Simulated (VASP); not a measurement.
# KMgH3 (Pm-3m) in VASP: a series of runs

Runs on KMgH3. Level: r2SCAN. Tasks: relaxation of the atoms.

Program: VASP 6.6.1. These are calculated values, not measurements. Logs are shortened: lines on timing, memory, paths and dates and some standing lists are left out, and cuts for length are marked.

## (1) The cell of the first run

Symmetry: Pm-3m, No. 221, cubic system. Conventional cell: a = 3.939 Å, b = 3.939 Å, c = 3.939 Å, α = 90.00°, β = 90.00°, γ = 90.00°. K (site symmetry m-3m) has 12 H at 2.79 Å and 8 Mg at 3.41 Å within 3.7 Å. Within 2.6 Å of Mg (site symmetry m-3m) lie 6 H at 1.97 Å. Within 2.6 Å of H (site symmetry 4/mmm) lie 2 Mg at 1.97 Å.

## (2) Relaxation of the atoms, r2SCAN

File POSCAR:

```
KMgH3
1.0
    3.9391691600      0.0000000000      0.0000000000
    0.0000000000      3.9391691600      0.0000000000
    0.0000000000      0.0000000000      3.9391691600
K Mg H
1 1 3
Direct
    0.0000000000      0.0000000000      0.0000000000
    0.5000000000      0.5000000000      0.5000000000
    0.0000000000      0.5000000000      0.5000000000
    0.5000000000      0.0000000000      0.5000000000
    0.5000000000      0.5000000000      0.0000000000
```

File INCAR.step1:

```
PREC = Accurate ; ENCUT = 520
ISMEAR = -1 ; SIGMA = 0.02
LREAL = F ; LASPH = T
NELM = 100 ; GGA = PE
ALGO = Normal ; EDIFF = 1E-4
LWAVE = T ; LCHARG = F
```

File INCAR.step2:

```
PREC = Accurate ; ENCUT = 520
EDIFF = 1E-7 ; ISMEAR = -1
SIGMA = 0.02 ; LREAL = F
LASPH = T ; NELM = 100
ALGO = Normal ; ISIF = 2
LWAVE = F ; LCHARG = F
METAGGA = R2SCAN ; LMIXTAU = T
IBRION = 2 ; NSW = 50
EDIFFG = -0.01 ; ISTART = 1
```

File KPOINTS:

```
Automatic mesh
0
Gamma
  8 8 8
```

Potentials or basis: VASP PAW PBE potentials, release 64 (K_sv, Mg, H).

The run is started by

```
> cat potpaw_PBE.64/K_sv/POTCAR potpaw_PBE.64/Mg/POTCAR potpaw_PBE.64/H/POTCAR > POTCAR
> cp INCAR.step1 INCAR
> mpirun -np 1 vasp_std > vasp.out
> cp INCAR.step2 INCAR
> mpirun -np 1 vasp_std > vasp.out
```

OUTCAR:

```text
PREC = Accurate
   ENCUT = 520
   EDIFF = 1E-7
   ISMEAR = -1
   LREAL = F
   LASPH = T
   NELM = 100
   ISIF = 2
   METAGGA = R2SCAN
   IBRION = 2
   NSW = 50
   EDIFFG = -0.01
   ISTART = 1

 ion  position               nearest neighbor table
   1  0.000  0.000  0.000-   2 3.41   2 3.41   2 3.41   2 3.41   2 3.41   2 3.41   2 3.41   2 3.41

   2  0.500  0.500  0.500-   3 1.97   4 1.97   5 1.97   5 1.97   4 1.97   3 1.97   1 3.41   1 3.41
                             1 3.41   1 3.41   1 3.41   1 3.41   1 3.41   1 3.41
   3  0.000  0.500  0.500-   2 1.97   2 1.97
   4  0.500  0.000  0.500-   2 1.97   2 1.97
   5  0.500  0.500  0.000-   2 1.97   2 1.97

  LATTYP: Found a simple cubic cell.
 ALAT       =     3.9391691600

  Lattice vectors:

 A1 = (   3.9391691600,   0.0000000000,   0.0000000000)
 A2 = (   0.0000000000,   3.9391691600,   0.0000000000)
 A3 = (   0.0000000000,   0.0000000000,   3.9391691600)

Analysis of symmetry for initial positions (statically):
=====================================================================
 Subroutine PRICEL returns:
 Original cell was already a primitive cell.

 Routine SETGRP: Setting up the symmetry group for a
 simple cubic supercell.

 Subroutine GETGRP returns: Found 48 space group operations
 (whereof 48 operations were pure point group operations)
 out of a pool of 48 trial point group operations.

The static configuration has the point symmetry O_h .

Analysis of symmetry for dynamics (positions and initial velocities):
=====================================================================
 Subroutine PRICEL returns:
 Original cell was already a primitive cell.

 Routine SETGRP: Setting up the symmetry group for a
 simple cubic supercell.

 Subroutine GETGRP returns: Found 48 space group operations
 (whereof 48 operations were pure point group operations)
 out of a pool of 48 trial point group operations.

The dynamic configuration has the point symmetry O_h .

 Subroutine INISYM returns: Found 48 space group operations
 (whereof 48 operations are pure point group operations),
 and found     1 'primitive' translations

----------------------------------------------------------------------------------------

                                     Primitive cell

  volume of cell :      61.1243

  direct lattice vectors                    reciprocal lattice vectors
     3.939169160  0.000000000  0.000000000     0.253860639  0.000000000  0.000000000
     0.000000000  3.939169160  0.000000000     0.000000000  0.253860639  0.000000000
     0.000000000  0.000000000  3.939169160     0.000000000  0.000000000  0.253860639

  length of vectors
     3.939169160  3.939169160  3.939169160     0.253860639  0.253860639  0.253860639

  position of ions in fractional coordinates (direct lattice)
     0.000000000  0.000000000  0.000000000
     0.500000000  0.500000000  0.500000000
     0.000000000  0.500000000  0.500000000
     0.500000000  0.000000000  0.500000000
     0.500000000  0.500000000  0.000000000

  ion indices of the primitive-cell ions
   primitive index   ion index
                 1           1
                 2           2
                 3           3
                 4           4
                 5           5

----------------------------------------------------------------------------------------

 KPOINTS: Automatic mesh

Automatic generation of k-mesh.
 Grid dimensions read from file:
 generate k-points for:    8    8    8

 Generating k-lattice:

  Cartesian coordinates                     Fractional coordinates (reciprocal lattice)
     0.031732580  0.000000000  0.000000000     0.125000000  0.000000000  0.000000000
     0.000000000  0.031732580  0.000000000     0.000000000  0.125000000  0.000000000
     0.000000000  0.000000000  0.031732580     0.000000000  0.000000000  0.125000000

  Length of vectors
     0.031732580  0.031732580  0.031732580

  Shift w.r.t. Gamma in fractional coordinates (k-lattice)
     0.000000000  0.000000000  0.000000000

 Subroutine IBZKPT returns following result:
 ===========================================

 Found     35 irreducible k-points:

 Following reciprocal coordinates:
            Coordinates               Weight
  0.000000  0.000000  0.000000      1.000000
  0.125000  0.000000  0.000000      6.000000
  0.250000  0.000000  0.000000      6.000000
  0.375000  0.000000  0.000000      6.000000
  0.500000  0.000000  0.000000      3.000000
  0.125000  0.125000  0.000000     12.000000
[... 16 lines left out ...]
  0.375000  0.375000  0.125000     24.000000
  0.500000  0.375000  0.125000     24.000000
 [... further k-points ...]
   k-points           NKPTS =     35   k-points in BZ     NKDIM =     35   number of bands    NBANDS=     11
   number of dos      NEDOS =    301   number of ions     NIONS =      5
   total plane-waves  NPLWV =  27000
   dimension x,y,z NGX =    30 NGY =   30 NGZ =   30
   dimension x,y,z NGXF=    60 NGYF=   60 NGZF=   60
   ions per type =               1   1   3
   NGX,Y,Z   is equivalent  to a cutoff of  12.66, 12.66, 12.66 a.u.
   NGXF,Y,Z  is equivalent  to a cutoff of  25.32, 25.32, 25.32 a.u.
 SYSTEM =  unknown system
   PREC   = accura    normal or accurate (medium, high low for compatibility)
   ISTART =      1    job   : 0-new  1-cont  2-samecut
   ICHARG =      0    charge: 1-file 2-atom 10-const
   ISPIN  =      1    spin polarized calculation?
   LNONCOLLINEAR =      F non collinear calculations
   LSORBIT =      F    spin-orbit coupling
   LASPH  =      T    aspherical Exc in radial PAW
   ENCUT  =  520.0 eV  38.22 Ry    6.18 a.u.   7.32  7.32  7.32*2*pi/ulx,y,z
   NELM   =    100;   NELMIN=  2; NELMDL=  0     # of ELM steps
   EDIFF  = 0.1E-06   stopping-criterion for ELM
   LREAL  =      F    real-space projection
   EDIFFG = -.1E-01   stopping-criterion for IOM
   NSW    =     50    number of steps for IOM
   IBRION =      2    ionic relax: 0-MD 1-quasi-New 2-CG
   NFREE  =      1    steps in history (QN), initial steepest desc. (CG)
   ISIF   =      2    stress and relaxation
   ISYM   =      2    0-nonsym 1-usesym 2-fastsym
   POTIM  = 0.5000    time-step for ionic-motion
   TEBEG  =    0.0;   TEEND  =   0.0 temperature during run
   PSTRESS=    0.0 pullay stress
   NELECT =      14.0000    total number of electrons
   NUPDOWN=      -1.0000    fix difference up-down
   EMIN   =  10.00;   EMAX   =-10.00  energy-range for DOS
   EFERMI =   0.00;   METHOD = LEGACY
   ISMEAR =    -1;   SIGMA  =   0.02  broadening in eV -4-tet -1-fermi 0-gaus
   EFERMI_NEDOS =   21; number of points for ismear=-14 and -15
   IALGO  =     38    algorithm
   IMIX   =      4    mixing-type and parameters
     AMIX     =   0.40;   BMIX     =  1.00
     AMIX_MAG =   1.60;   BMIX_MAG =  1.00
  volume/ion in A,a.u.               =      12.22        82.50
  Fermi-wavevector in a.u.,A,eV,Ry     =   1.001643  1.892830 13.650566  1.003288
  Thomas-Fermi vector in A             =   2.134078
   LORBIT       =      0    0 simple, 1 ext, 2 COOP (PROOUT), +10 PAW based schemes
   METAGGA = R2SCAN    functional components
   LHFCALC =     F    Hartree Fock is set to
   AEXX    =    0.0000 exact exchange contribution
   IVDW    =     0    specifies the selected vdW correction
   LEPSILON=     F    determine dielectric tensor
   LRPA    =     F    only Hartree local field effects (RPA)
 conjugate gradient relaxation of ions
 non-spin polarized calculation
  energy-cutoff  :      520.00
  volume of cell :       61.12
 maximum number of plane-waves:      1671
 NGX is ok and might be reduce to    30
   NGX = 15   NGY = 15   NGZ = 15

 number of electron      13.9999996 magnetization

 Free energy of the ion-electron system (eV)
  ---------------------------------------------------
  ext. energy  EPLUGINS =         0.00000000
  ---------------------------------------------------
  free energy    TOTEN  =       -22.31548056 eV

  energy without entropy =      -22.31548056  energy(sigma->0) =      -22.31548056

 E-fermi :   0.0669     XC(G=0):  -8.9532

 val. band max:       -0.3104530068   @ k =   0.5000   0.0000   0.0000
 cond. band min:       3.0095558616   @ k =   0.5000   0.5000   0.5000
 fundamental gap:      3.3200088684
 Fermi energy:         0.0669094265

 k-point     1 :       0.0000    0.0000    0.0000
  band No.  band energies     occupation
      1     -30.3512      2.00000
      2     -13.0362      2.00000
      3     -13.0362      2.00000
      4     -13.0362      2.00000
      5      -5.9884      2.00000
      6      -0.7862      2.00000
      7      -0.7862      2.00000
      8       6.4303      0.00000
      9       6.4303      0.00000
     10       6.4303      0.00000
     11       8.7017      0.00000

 k-point     2 :       0.1250    0.0000    0.0000
  band No.  band energies     occupation
      1     -30.3490      2.00000
      2     -13.0819      2.00000
      3     -13.0326      2.00000
      4     -13.0326      2.00000
      5      -5.8260      2.00000
      6      -1.0286      2.00000
      7      -0.7248      2.00000
      8       6.3475      0.00000
      9       6.3475      0.00000
     10       6.5301      0.00000
     11       8.2255      0.00000

 k-point     3 :       0.2500    0.0000    0.0000
  band No.  band energies     occupation
      1     -30.3435      2.00000
      2     -13.1889      2.00000
      3     -13.0240      2.00000
      4     -13.0240      2.00000
      5      -5.3680      2.00000
      6      -1.6830      2.00000
      7      -0.5659      2.00000
      8       6.1438      0.00000
      9       6.1438      0.00000
     10       6.9664      0.00000
     11       7.2975      0.00000

 k-point     4 :       0.3750    0.0000    0.0000
  band No.  band energies     occupation
      1     -30.3380      2.00000
      2     -13.2918      2.00000
      3     -13.0153      2.00000
      4     -13.0153      2.00000
      5      -4.7025      2.00000
      6      -2.5440      2.00000
      7      -0.3896      2.00000
      8       5.9401      0.00000
      9       5.9401      0.00000
     10       6.5300      0.00000
     11       7.7784      0.00000

 k-point     5 :       0.5000    0.0000    0.0000
  band No.  band energies     occupation
      1     -30.3358      2.00000
      2     -13.3332      2.00000
      3     -13.0118      2.00000
      4     -13.0118      2.00000
      5      -4.1918      2.00000
      6      -3.1346      2.00000
      7      -0.3105      2.00000
      8       5.8567      0.00000
      9       5.8567      0.00000
     10       6.2380      0.00000
     11       8.4129      0.00000
[... 211 lines left out ...]
 k-point    21 :       0.3750    0.2500    0.1250
  band No.  band energies     occupation
      1     -30.3287      2.00000
      2     -13.2486      2.00000
      3     -13.1368      2.00000
      4     -13.0378      2.00000
      5      -4.1781      2.00000
      6      -2.2319      2.00000
      7      -1.3393      2.00000
      8       4.9982      0.00000
      9       5.9007      0.00000
     10       7.1623      0.00000
     11       7.6275      0.00000

 k-point    22 :       0.5000    0.2500    0.1250
  band No.  band energies     occupation
      1     -30.3266      2.00000
      2     -13.2846      2.00000
      3     -13.1303      2.00000
      4     -13.0335      2.00000
      5      -3.7896      2.00000
      6      -2.6809      2.00000
      7      -1.3080      2.00000
      8       5.4206      0.00000
      9       5.4681      0.00000
     10       6.8712      0.00000
     11       7.5387      0.00000

 k-point    23 :       0.3750    0.3750    0.1250
  band No.  band energies     occupation
      1     -30.3237      2.00000
      2     -13.2306      2.00000
      3     -13.2157      2.00000
      4     -13.0279      2.00000
      5      -3.7387      2.00000
      6      -2.1277      2.00000
      7      -1.9072      2.00000
      8       4.7545      0.00000
      9       5.5978      0.00000
     10       7.2592      0.00000
     11       7.7004      0.00000

 k-point    24 :       0.5000    0.3750    0.1250
  band No.  band energies     occupation
      1     -30.3215      2.00000
      2     -13.2579      2.00000
      3     -13.2130      2.00000
      4     -13.0237      2.00000
      5      -3.4300      2.00000
      6      -2.4166      2.00000
      7      -1.9307      2.00000
      8       4.5776      0.00000
      9       5.6842      0.00000
     10       7.1068      0.00000
     11       7.4736      0.00000

 [... further k-points ...]

------------------------ aborting loop because EDIFF is reached ----------------------------------------

  FORCE on cell =-STRESS in cart. coord.  units (eV):
  Direction    XX          YY          ZZ          XY          YZ          ZX
  --------------------------------------------------------------------------------------
  -------------------------------------------------------------------------------------
  Total        0.5437154      0.5437154      0.5437154      0.0000000      0.0000000      0.0000000
  in kB       14.2517538     14.2517538     14.2517538      0.0000000      0.0000000      0.0000000
  external PRESSURE =      14.2517538 kB  Pullay stress =       0.0000000 kB

 VOLUME and BASIS-vectors are now :
 -----------------------------------------------------------------------------
  energy-cutoff  :      520.00
  volume of cell :       61.12
      direct lattice vectors                 reciprocal lattice vectors
     3.939169160  0.000000000  0.000000000     0.253860639  0.000000000  0.000000000
     0.000000000  3.939169160  0.000000000     0.000000000  0.253860639  0.000000000
     0.000000000  0.000000000  3.939169160     0.000000000  0.000000000  0.253860639

 POSITION                                       TOTAL-FORCE (eV/Angst)
 -----------------------------------------------------------------------------------
      0.00000      0.00000      0.00000         0.000000      0.000000      0.000000
      1.96958      1.96958      1.96958         0.000000      0.000000      0.000000
      0.00000      1.96958      1.96958         0.000000      0.000000      0.000000
      1.96958      0.00000      1.96958         0.000000      0.000000      0.000000
      1.96958      1.96958      0.00000         0.000000      0.000000      0.000000
 -----------------------------------------------------------------------------------
    total drift:                                0.000000      0.000000     -0.000000

  FREE ENERGIE OF THE ION-ELECTRON SYSTEM (eV)
  ---------------------------------------------------
  free  energy   TOTEN  =       -22.3154805633 eV

  energy  without entropy=      -22.3154805632  energy(sigma->0) =      -22.31548056

 reached required accuracy - stopping structural energy minimisation
```

Run time: 47 s. Hardware: 1 thread of Intel Xeon 6975P-C (Granite Rapids), shared host; peak memory 0.18 GiB.

Results:

```yaml
Free_energy: -22.3155 eV
Pressure_after_relaxing: 1.4 GPa
Band_gap_on_the_k_mesh: 3.32 eV (least direct gap 5.49 eV)
```

Final structure:
```
K Mg H
1.0
     3.93917    0.00000    0.00000
     0.00000    3.93917    0.00000
     0.00000    0.00000    3.93917
K Mg H
1 1 3
Cartesian
  0.0000 0.0000 0.0000
  1.9696 1.9696 1.9696
  0.0000 1.9696 1.9696
  1.9696 0.0000 1.9696
  1.9696 1.9696 0.0000
```

Levels at points of the mesh, in eV from the valence-band top:
| k point | band 3 | band 4 | band 5 | band 6 | band 7 | band 8 | band 9 | band 10 | band 11 |
| --- | --- | --- | --- | --- | --- | --- | --- | --- | --- |
| (0.00, 0.00, 0.00) | -12.73 | -12.73 | -5.68 | -0.48 | -0.48 | 6.74 | 6.74 | 6.74 | 9.01 |
| (0.50, 0.00, 0.00) | -12.70 | -12.70 | -3.88 | -2.82 | 0.00 | 6.17 | 6.17 | 6.55 | 8.72 |
| (0.50, 0.50, 0.00) | -12.95 | -12.68 | -2.95 | -1.96 | -1.96 | 4.32 | 7.31 | 7.70 | 7.70 |
| (0.50, 0.50, 0.50) | -12.88 | -12.88 | -2.17 | -2.17 | -2.17 | 3.32 | 6.55 | 6.55 | 6.55 |

Caveat: the relaxation stopped at its first step, so nothing moved; the PAW data sets were made with another functional, which shifts forces and pressure a little.

(Part 1 of 2 ends here.)
